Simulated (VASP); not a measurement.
# La3PbC (Pm-3m) in VASP: further runs, part 2 of 2

VASP 6.6.1. The steps go on from the part before.

### 4 Single point, LDA

This run uses another cell than the first one, of 27.39 Å³/atom.

Input file INCAR:

```
SYSTEM = La3PbC
ALGO = Normal
EDIFF = 1E-6
ENCUT = 520
GGA = CA
ISIF = 2
ISMEAR = 1
LASPH = .True.
LCHARG = .False.
LREAL = .False.
LWAVE = .False.
NBANDS = 34
NELM = 60
PREC = Accurate
SIGMA = 0.1
```

Input file KPOINTS:

```
k-points
0
Gamma
  5 5 5
  0 0 0
```

Input file POSCAR:

```
La3PbC
1.0
    5.1543023274      0.0000000000      0.0000000000
    0.0000000000      5.1543023274      0.0000000000
    0.0000000000      0.0000000000      5.1543023274
La Pb C
3 1 1
Direct
    0.5000000000      0.0000000000      0.5000000000
    0.0000000000      0.5000000000      0.5000000000
    0.5000000000      0.5000000000      0.0000000000
    0.0000000000      0.0000000000      0.0000000000
    0.5000000000      0.5000000000      0.5000000000
```

Potentials or basis: VASP PAW LDA potentials, release 64 (La, Pb_d, C).

Run with:

```
$ cat potpaw_LDA.64/La/POTCAR potpaw_LDA.64/Pb_d/POTCAR potpaw_LDA.64/C/POTCAR > POTCAR
$ mpirun -np 1 vasp_std > vasp.out
```

OUTCAR:

```text
SYSTEM = La3PbC
   EDIFF = 1E-6
   ENCUT = 520
   GGA = CA
   ISIF = 2
   ISMEAR = 1
   LASPH = .True.
   LREAL = .False.
   NELM = 60
   PREC = Accurate

 ion  position               nearest neighbor table
   1  0.500  0.000  0.500-   5 2.58   5 2.58   4 3.64   2 3.64   3 3.64   4 3.64   2 3.64   3 3.64
                             3 3.64   3 3.64   2 3.64   4 3.64   4 3.64   2 3.64
   2  0.000  0.500  0.500-   5 2.58   5 2.58   4 3.64   1 3.64   3 3.64   4 3.64   1 3.64   4 3.64
                             4 3.64   1 3.64   3 3.64   3 3.64   3 3.64   1 3.64
   3  0.500  0.500  0.000-   5 2.58   5 2.58   4 3.64   1 3.64   1 3.64   2 3.64   2 3.64   1 3.64
                             4 3.64   1 3.64   2 3.64   4 3.64   2 3.64   4 3.64
   4  0.000  0.000  0.000-   1 3.64   2 3.64   3 3.64   1 3.64   2 3.64   2 3.64   3 3.64   2 3.64
                             1 3.64   3 3.64   1 3.64   3 3.64
   5  0.500  0.500  0.500-   1 2.58   2 2.58   3 2.58   3 2.58   1 2.58   2 2.58

  LATTYP: Found a simple cubic cell.
 ALAT       =     5.1543023274

  Lattice vectors:

 A1 = (   5.1543023274,   0.0000000000,   0.0000000000)
 A2 = (   0.0000000000,   5.1543023274,   0.0000000000)
 A3 = (   0.0000000000,   0.0000000000,   5.1543023274)

Analysis of symmetry for initial positions (statically):
=====================================================================
 Subroutine PRICEL returns:
 Original cell was already a primitive cell.

 Routine SETGRP: Setting up the symmetry group for a
 simple cubic supercell.

 Subroutine GETGRP returns: Found 48 space group operations
 (whereof 48 operations were pure point group operations)
 out of a pool of 48 trial point group operations.

The static configuration has the point symmetry O_h .

Analysis of symmetry for dynamics (positions and initial velocities):
=====================================================================
 Subroutine PRICEL returns:
[... 119 lines left out ...]
     AMIX     =   0.40;   BMIX     =  1.00
     AMIX_MAG =   1.60;   BMIX_MAG =  1.00
  volume/ion in A,a.u.               =      27.39       184.81
  Fermi-wavevector in a.u.,A,eV,Ry     =   1.177864  2.225839 18.876215  1.387363
  Thomas-Fermi vector in A             =   2.314203
   LORBIT       =      0    0 simple, 1 ext, 2 COOP (PROOUT), +10 PAW based schemes
   GGA     = CA    functional components
   LHFCALC =     F    Hartree Fock is set to
   AEXX    =    0.0000 exact exchange contribution
   IVDW    =     0    specifies the selected vdW correction
   LEPSILON=     F    determine dielectric tensor
   LRPA    =     F    only Hartree local field effects (RPA)
 non-spin polarized calculation
 Methfessel and Paxton  Order N= 1 SIGMA  =   0.10
  energy-cutoff  :      520.00
  volume of cell :      136.93
 maximum number of plane-waves:      3743
 NGX is ok and might be reduce to    40
   NGX = 19   NGY = 19   NGZ = 19

 number of electron      51.0000003 magnetization

 Free energy of the ion-electron system (eV)
  ---------------------------------------------------
  ext. energy  EPLUGINS =         0.00000000
  ---------------------------------------------------
  free energy    TOTEN  =       -33.23473518 eV

  energy without entropy =      -33.23655403  energy(sigma->0) =      -33.23534146

 E-fermi :   8.1822     XC(G=0): -10.3424

 val. band max:        8.1122762911   @ k =   0.0000   0.0000   0.0000
 cond. band min:       8.1922321706   @ k =   0.0000   0.0000   0.0000
 fundamental gap:      0.0799558795
 Fermi energy:         8.1821507798

 k-point     1 :       0.0000    0.0000    0.0000
  band No.  band energies     occupation
      1     -24.3055      2.00000
      2     -24.0134      2.00000
      3     -24.0134      2.00000
      4      -8.6701      2.00000
      5      -8.6701      2.00000
      6      -8.6701      2.00000
[... 359 lines left out ...]
     33      10.1182     -0.00000
     34      10.1505     -0.00000

------------------------ aborting loop because EDIFF is reached ----------------------------------------

  FORCE on cell =-STRESS in cart. coord.  units (eV):
  Direction    XX          YY          ZZ          XY          YZ          ZX
  --------------------------------------------------------------------------------------
  -------------------------------------------------------------------------------------
  Total       -1.0981958     -1.0981958     -1.0981958     -0.0000000     -0.0000000     -0.0000000
  in kB      -12.8493357    -12.8493357    -12.8493357     -0.0000000     -0.0000000     -0.0000000
  external PRESSURE =     -12.8493357 kB  Pullay stress =       0.0000000 kB

 VOLUME and BASIS-vectors are now :
 -----------------------------------------------------------------------------
  energy-cutoff  :      520.00
  volume of cell :      136.93
      direct lattice vectors                 reciprocal lattice vectors
     5.154302327  0.000000000  0.000000000     0.194012678  0.000000000  0.000000000
     0.000000000  5.154302327  0.000000000     0.000000000  0.194012678  0.000000000
     0.000000000  0.000000000  5.154302327     0.000000000  0.000000000  0.194012678

 POSITION                                       TOTAL-FORCE (eV/Angst)
 -----------------------------------------------------------------------------------
      2.57715      0.00000      2.57715         0.000000      0.000000      0.000000
      0.00000      2.57715      2.57715         0.000000      0.000000      0.000000
      2.57715      2.57715      0.00000         0.000000      0.000000      0.000000
      0.00000      0.00000      0.00000         0.000000      0.000000      0.000000
      2.57715      2.57715      2.57715         0.000000      0.000000      0.000000
 -----------------------------------------------------------------------------------
    total drift:                                0.000000     -0.000000     -0.000000

  FREE ENERGIE OF THE ION-ELECTRON SYSTEM (eV)
  ---------------------------------------------------
  free  energy   TOTEN  =       -33.2347351827 eV

  energy  without entropy=      -33.2365540292  energy(sigma->0) =      -33.23534146
```

Run time: 44 s. Hardware: 1 thread of AMD EPYC 9R45 (Zen 5), shared host; peak memory 0.19 GiB.

Results:

| Item | Value |
| --- | --- |
| Free energy | -33.2347 eV |
| Pressure | -1.3 GPa |
| Band gap on the k mesh | zero (an odd number of electrons rules out a gap without spin polarisation) |

Caveat: spin-orbit coupling is left out, which moves the levels of the heavy elements.

### 5 Summary

| cell | gap on the mesh (eV) | pressure (GPa) |
| --- | --- | --- |
| a = 5.086 Å, 5 atoms | none | 1.4 |
| a = 5.120 Å, 5 atoms | none | 0.0 |
| a = 5.154 Å, 5 atoms | none | -1.3 |

Alike in all rows: task single point; level LDA; potentials or basis VASP PAW LDA potentials, release 64 (La, Pb_d, C); no spin polarisation; k mesh 5 × 5 × 5; cutoff (eV) 520; smearing methfessel-paxton 0.1 eV.

Caveats: spin-orbit coupling is left out, which moves the levels of the heavy elements.

Absolute energies hang on the potentials; compare differences alone.

The gap in the log of VASP goes by the Fermi energy; the results here count the filled bands.